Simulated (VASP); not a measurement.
# ZnPt3 (P4/mmm) in VASP: notebook

Runs on ZnPt3. Level: PBEsol. Tasks: single point.

All numbers are computed with VASP 6.6.1; they aren't measurements. Logs are shortened: lines on timing, memory, paths and dates and some standing lists are left out, and cuts for length are marked.

### 1 The cell of the first run

The structure is tetragonal, space group P4/mmm (No. 123). Conventional cell: a = 3.669 Å, b = 3.669 Å, c = 3.975 Å, α = 90.00°, β = 90.00°, γ = 90.00°. Zn (site symmetry 4/mmm) has 12 Pt at 2.59 to 2.70 Å within 3.4 Å. Within 3.4 Å of Pt (site symmetry mmm) lie 8 Pt at 2.59 to 2.70 Å and 4 Zn at 2.70 Å. Pt (site symmetry 4/mmm) has 4 Zn at 2.59 Å and 8 Pt at 2.70 Å within 3.4 Å.

### 2 Single point, PBEsol (13.38 Å³/atom)

File INCAR:

```
PREC = Accurate
ENCUT = 520
EDIFF = 1E-6
ISMEAR = 0
SIGMA = 0.15
LREAL = False
LASPH = True
NELM = 100
ALGO = Fast
ISIF = 2
LWAVE = False
LCHARG = False
GGA = PS
NBANDS = 29
```

File KPOINTS:

```
regular mesh
0
Gamma
  12 12 12
```

File POSCAR:

```
ZnPt3
1.0
    3.6690326500      0.0000000000      0.0000000000
    0.0000000000      3.6690326500      0.0000000000
    0.0000000000      0.0000000000      3.9753968762
Zn Pt
1 3
Direct
    0.0000000000      0.0000000000      0.0000000000
    0.0000000000      0.5000000000      0.5000000000
    0.5000000000      0.0000000000      0.5000000000
    0.5000000000      0.5000000000      0.0000000000
```

Potentials or basis: VASP PAW PBE potentials, release 64 (Zn, Pt).

The run is started by

```
> cat potpaw_PBE.64/Zn/POTCAR potpaw_PBE.64/Pt/POTCAR > POTCAR
> mpirun -np 1 vasp_std > vasp.out
```

OUTCAR:

```text
PREC = Accurate
   ENCUT = 520
   EDIFF = 1E-6
   ISMEAR = 0
   LREAL = False
   LASPH = True
   NELM = 100
   ISIF = 2
   GGA = PS

 ion  position               nearest neighbor table
   1  0.000  0.000  0.000-   4 2.59   4 2.59   4 2.59   4 2.59   3 2.70   2 2.70   3 2.70   2 2.70
                             3 2.70   2 2.70   3 2.70   2 2.70
   2  0.000  0.500  0.500-   3 2.59   3 2.59   3 2.59   3 2.59   4 2.70   1 2.70   1 2.70   1 2.70
                             4 2.70   4 2.70   4 2.70   1 2.70
   3  0.500  0.000  0.500-   2 2.59   2 2.59   2 2.59   2 2.59   4 2.70   1 2.70   4 2.70   4 2.70
                             1 2.70   4 2.70   1 2.70   1 2.70
   4  0.500  0.500  0.000-   1 2.59   1 2.59   1 2.59   1 2.59   3 2.70   2 2.70   3 2.70   3 2.70
                             3 2.70   2 2.70   2 2.70   2 2.70

  LATTYP: Found a simple tetragonal cell.
 ALAT       =     3.6690326500
 C/A-ratio  =     1.0835000000

  Lattice vectors:

 A1 = (   3.6690326500,   0.0000000000,   0.0000000000)
 A2 = (   0.0000000000,   3.6690326500,   0.0000000000)
 A3 = (   0.0000000000,   0.0000000000,   3.9753968762)

Analysis of symmetry for initial positions (statically):
=====================================================================
 Subroutine PRICEL returns:
 Original cell was already a primitive cell.

 Routine SETGRP: Setting up the symmetry group for a
 simple tetragonal supercell.

 Subroutine GETGRP returns: Found 16 space group operations
 (whereof 16 operations were pure point group operations)
 out of a pool of 16 trial point group operations.

The static configuration has the point symmetry D_4h.

Analysis of symmetry for dynamics (positions and initial velocities):
=====================================================================
 Subroutine PRICEL returns:
 Original cell was already a primitive cell.

 Routine SETGRP: Setting up the symmetry group for a
 simple tetragonal supercell.

 Subroutine GETGRP returns: Found 16 space group operations
 (whereof 16 operations were pure point group operations)
 out of a pool of 16 trial point group operations.

The dynamic configuration has the point symmetry D_4h.

 Subroutine INISYM returns: Found 16 space group operations
 (whereof 16 operations are pure point group operations),
 and found     1 'primitive' translations

----------------------------------------------------------------------------------------

                                     Primitive cell

  volume of cell :      53.5160

  direct lattice vectors                    reciprocal lattice vectors
     3.669032650  0.000000000  0.000000000     0.272551404  0.000000000  0.000000000
     0.000000000  3.669032650  0.000000000     0.000000000  0.272551404  0.000000000
     0.000000000  0.000000000  3.975396876     0.000000000  0.000000000  0.251547212

  length of vectors
     3.669032650  3.669032650  3.975396876     0.272551404  0.272551404  0.251547212

  position of ions in fractional coordinates (direct lattice)
     0.000000000  0.000000000  0.000000000
     0.000000000  0.500000000  0.500000000
     0.500000000  0.000000000  0.500000000
     0.500000000  0.500000000  0.000000000

  ion indices of the primitive-cell ions
   primitive index   ion index
                 1           1
                 2           2
                 3           3
                 4           4

----------------------------------------------------------------------------------------

 KPOINTS: regular mesh

Automatic generation of k-mesh.
 Grid dimensions read from file:
 generate k-points for:   12   12   12

 Generating k-lattice:

  Cartesian coordinates                     Fractional coordinates (reciprocal lattice)
     0.022712617  0.000000000  0.000000000     0.083333333  0.000000000  0.000000000
     0.000000000  0.022712617  0.000000000     0.000000000  0.083333333  0.000000000
     0.000000000  0.000000000  0.020962268     0.000000000  0.000000000  0.083333333

  Length of vectors
     0.022712617  0.022712617  0.020962268

  Shift w.r.t. Gamma in fractional coordinates (k-lattice)
     0.000000000  0.000000000  0.000000000

 Subroutine IBZKPT returns following result:
 ===========================================

 Found    196 irreducible k-points:

 Following reciprocal coordinates:
            Coordinates               Weight
  0.000000  0.000000  0.000000      1.000000
  0.083333  0.000000  0.000000      4.000000
  0.166667  0.000000  0.000000      4.000000
  0.250000  0.000000  0.000000      4.000000
  0.333333  0.000000  0.000000      4.000000
  0.416667  0.000000  0.000000      4.000000
[... 16 lines left out ...]
  0.333333  0.333333  0.000000      4.000000
  0.416667  0.333333  0.000000      8.000000
 [... further k-points ...]
   k-points           NKPTS =    196   k-points in BZ     NKDIM =    196   number of bands    NBANDS=     29
   number of dos      NEDOS =    301   number of ions     NIONS =      4
   total plane-waves  NPLWV =  23520
   dimension x,y,z NGX =    28 NGY =   28 NGZ =   30
   dimension x,y,z NGXF=    56 NGYF=   56 NGZF=   60
   ions per type =               1   3
   NGX,Y,Z   is equivalent  to a cutoff of  12.69, 12.69, 12.55 a.u.
   NGXF,Y,Z  is equivalent  to a cutoff of  25.37, 25.37, 25.09 a.u.
 SYSTEM =  unknown system
   PREC   = accura    normal or accurate (medium, high low for compatibility)
   ISTART =      0    job   : 0-new  1-cont  2-samecut
   ICHARG =      2    charge: 1-file 2-atom 10-const
   ISPIN  =      1    spin polarized calculation?
   LNONCOLLINEAR =      F non collinear calculations
   LSORBIT =      F    spin-orbit coupling
   LASPH  =      T    aspherical Exc in radial PAW
   ENCUT  =  520.0 eV  38.22 Ry    6.18 a.u.   6.82  6.82  7.39*2*pi/ulx,y,z
   NELM   =    100;   NELMIN=  2; NELMDL= -5     # of ELM steps
   EDIFF  = 0.1E-05   stopping-criterion for ELM
   LREAL  =      F    real-space projection
   EDIFFG = 0.1E-04   stopping-criterion for IOM
   NSW    =      0    number of steps for IOM
   IBRION =     -1    ionic relax: 0-MD 1-quasi-New 2-CG
   NFREE  =      0    steps in history (QN), initial steepest desc. (CG)
   ISIF   =      2    stress and relaxation
   ISYM   =      2    0-nonsym 1-usesym 2-fastsym
   POTIM  = 0.5000    time-step for ionic-motion
   TEBEG  =    0.0;   TEEND  =   0.0 temperature during run
   PSTRESS=    0.0 pullay stress
   NELECT =      42.0000    total number of electrons
   NUPDOWN=      -1.0000    fix difference up-down
   EMIN   =  10.00;   EMAX   =-10.00  energy-range for DOS
   EFERMI =   0.00;   METHOD = LEGACY
   ISMEAR =     0;   SIGMA  =   0.15  broadening in eV -4-tet -1-fermi 0-gaus
   EFERMI_NEDOS =   21; number of points for ismear=-14 and -15
   IALGO  =     68    algorithm
   IMIX   =      4    mixing-type and parameters
     AMIX     =   0.40;   BMIX     =  1.00
     AMIX_MAG =   1.60;   BMIX_MAG =  1.00
  volume/ion in A,a.u.               =      13.38        90.29
  Fermi-wavevector in a.u.,A,eV,Ry     =   1.510069  2.853616 31.025468  2.280308
  Thomas-Fermi vector in A             =   2.620307
   LORBIT       =      0    0 simple, 1 ext, 2 COOP (PROOUT), +10 PAW based schemes
   GGA     = PS    functional components
   LHFCALC =     F    Hartree Fock is set to
   AEXX    =    0.0000 exact exchange contribution
   IVDW    =     0    specifies the selected vdW correction
   LEPSILON=     F    determine dielectric tensor
   LRPA    =     F    only Hartree local field effects (RPA)
 non-spin polarized calculation
 RMM-DIIS sequential band-by-band and
 Gauss-broadening in eV      SIGMA  =   0.15
  energy-cutoff  :      520.00
  volume of cell :       53.52
 maximum number of plane-waves:      1484
 NGX is ok and might be reduce to    28
   NGX = 13   NGY = 13   NGZ = 15

 number of electron      42.0000015 magnetization

 Free energy of the ion-electron system (eV)
  ---------------------------------------------------
  ext. energy  EPLUGINS =         0.00000000
  ---------------------------------------------------
  free energy    TOTEN  =       -23.30593869 eV

  energy without entropy =      -23.27112748  energy(sigma->0) =      -23.28853309

 E-fermi :  10.7217     XC(G=0): -13.8777

 val. band max:       10.7177712094   @ k =   0.4167   0.2500   0.4167
 cond. band min:      10.7230206622   @ k =   0.4167   0.0000   0.1667
 fundamental gap:      0.0052494528
 Fermi energy:        10.7216931545

 k-point     1 :       0.0000    0.0000    0.0000
  band No.  band energies     occupation
      1      -0.5322      2.00000
      2       2.4626      2.00000
      3       2.5884      2.00000
      4       2.5902      2.00000
      5       2.8628      2.00000
      6       2.9113      2.00000
[... 21 lines left out ...]
     28      21.0166      0.00000
     29      21.1641      0.00000

 k-point     2 :       0.0833    0.0000    0.0000
  band No.  band energies     occupation
      1      -0.4289      2.00000
      2       2.5370      2.00000
      3       2.6209      2.00000
      4       2.6438      2.00000
      5       2.9031      2.00000
      6       2.9386      2.00000
[... 21 lines left out ...]
     28      20.4551      0.00000
     29      21.3761      0.00000

 k-point     3 :       0.1667    0.0000    0.0000
  band No.  band energies     occupation
      1      -0.1239      2.00000
      2       2.7065      2.00000
      3       2.7346      2.00000
      4       2.8136      2.00000
      5       3.0165      2.00000
      6       3.0185      2.00000
[... 21 lines left out ...]
     28      21.2251      0.00000
     29      21.8086      0.00000

 k-point     4 :       0.2500    0.0000    0.0000
  band No.  band energies     occupation
      1       0.3666      2.00000
      2       2.8204      2.00000
      3       2.9532      2.00000
      4       3.1327      2.00000
      5       3.1357      2.00000
      6       3.1890      2.00000
[... 21 lines left out ...]
     28      21.7709      0.00000
     29      21.8034      0.00000

 k-point     5 :       0.3333    0.0000    0.0000
  band No.  band energies     occupation
      1       1.0097      2.00000
      2       2.9054      2.00000
      3       3.1492      2.00000
      4       3.2641      2.00000
      5       3.3654      2.00000
      6       3.3901      2.00000
[... 21 lines left out ...]
     28      21.1076      0.00000
     29      21.2836      0.00000
[... 510 lines left out ...]
     28      20.1668      0.00000
     29      22.6947      0.00000

 k-point    22 :       0.5000    0.2500    0.0000
  band No.  band energies     occupation
      1       2.9098      2.00000
      2       3.0134      2.00000
      3       3.4718      2.00000
      4       3.4818      2.00000
      5       3.5619      2.00000
      6       3.5985      2.00000
[... 21 lines left out ...]
     28      19.7723      0.00000
     29      23.4467      0.00000

 k-point    23 :       0.3333    0.3333    0.0000
  band No.  band energies     occupation
      1       2.2049      2.00000
      2       3.2555      2.00000
      3       3.4230      2.00000
      4       3.5116      2.00000
      5       3.5222      2.00000
      6       3.6069      2.00000
[... 21 lines left out ...]
     28      20.8287      0.00000
     29      21.9635      0.00000

 k-point    24 :       0.4167    0.3333    0.0000
  band No.  band energies     occupation
      1       2.7463      2.00000
      2       3.3402      2.00000
      3       3.4768      2.00000
      4       3.5485      2.00000
      5       3.5697      2.00000
      6       3.6647      2.00000
[... 21 lines left out ...]
     28      21.0252      0.00000
     29      21.6025      0.00000

 [... further k-points ...]

------------------------ aborting loop because EDIFF is reached ----------------------------------------

  FORCE on cell =-STRESS in cart. coord.  units (eV):
  Direction    XX          YY          ZZ          XY          YZ          ZX
  --------------------------------------------------------------------------------------
  -------------------------------------------------------------------------------------
  Total       10.5489881     10.5489881      5.7850335      0.0000000      0.0000000      0.0000000
  in kB      315.8186261    315.8186261    173.1939888      0.0000000      0.0000000      0.0000000
  external PRESSURE =     268.2770803 kB  Pullay stress =       0.0000000 kB

 VOLUME and BASIS-vectors are now :
 -----------------------------------------------------------------------------
  energy-cutoff  :      520.00
  volume of cell :       53.52
      direct lattice vectors                 reciprocal lattice vectors
     3.669032650  0.000000000  0.000000000     0.272551404  0.000000000  0.000000000
     0.000000000  3.669032650  0.000000000     0.000000000  0.272551404  0.000000000
     0.000000000  0.000000000  3.975396876     0.000000000  0.000000000  0.251547212

 POSITION                                       TOTAL-FORCE (eV/Angst)
 -----------------------------------------------------------------------------------
      0.00000      0.00000      0.00000         0.000000      0.000000      0.000000
      0.00000      1.83452      1.98770         0.000000      0.000000      0.000000
      1.83452      0.00000      1.98770         0.000000      0.000000      0.000000
      1.83452      1.83452      0.00000         0.000000      0.000000      0.000000
 -----------------------------------------------------------------------------------
    total drift:                               -0.000000      0.000000      0.000000

  FREE ENERGIE OF THE ION-ELECTRON SYSTEM (eV)
  ---------------------------------------------------
  free  energy   TOTEN  =       -23.3059386919 eV

  energy  without entropy=      -23.2711274814  energy(sigma->0) =      -23.28853309
```

Wall time 2 min (1 thread of Intel Xeon 6975P-C (Granite Rapids), shared host); peak memory 0.36 GiB.

What came out:

| Property | Result |
| --- | --- |
| Free energy | -23.3059 eV |
| Pressure | 26.8 GPa |
| Band gap on the k mesh | zero (bands 21 and 22 overlap by 1.39 eV) |

Levels at points of the mesh, in eV from the Fermi level:
```
           k point  band 17  band 18  band 19  band 20  band 21  band 22  band 23  band 24  band 25  band 26
(0.00, 0.00, 0.00)    -0.33    -0.08     0.37     0.64     0.64     1.47     1.47     1.54     7.23     8.82
(0.50, 0.00, 0.00)    -2.57    -2.56    -2.25    -1.94    -0.95     0.63     5.08     6.74     7.04     7.90
(0.50, 0.50, 0.00)    -2.57    -2.57    -1.48    -1.20    -1.03     0.34     2.82     2.82     8.04    10.01
(0.00, 0.00, 0.50)    -2.37    -2.09    -1.89    -1.89    -0.21     1.54     6.19     7.03     7.03     7.61
(0.50, 0.00, 0.50)    -2.80    -2.77    -1.98    -1.67    -1.58    -0.08     2.01     2.02     8.89    11.37
(0.50, 0.50, 0.50)    -1.66    -1.66    -1.49    -1.12    -0.60     0.16     0.52     0.52     5.06     5.32
```

Caveat: the cell stands under pressure; the PAW data sets were made with another functional, which shifts forces and pressure a little; spin-orbit coupling is left out, which moves the levels of the heavy elements.

(Continued in part 2 of 2.)
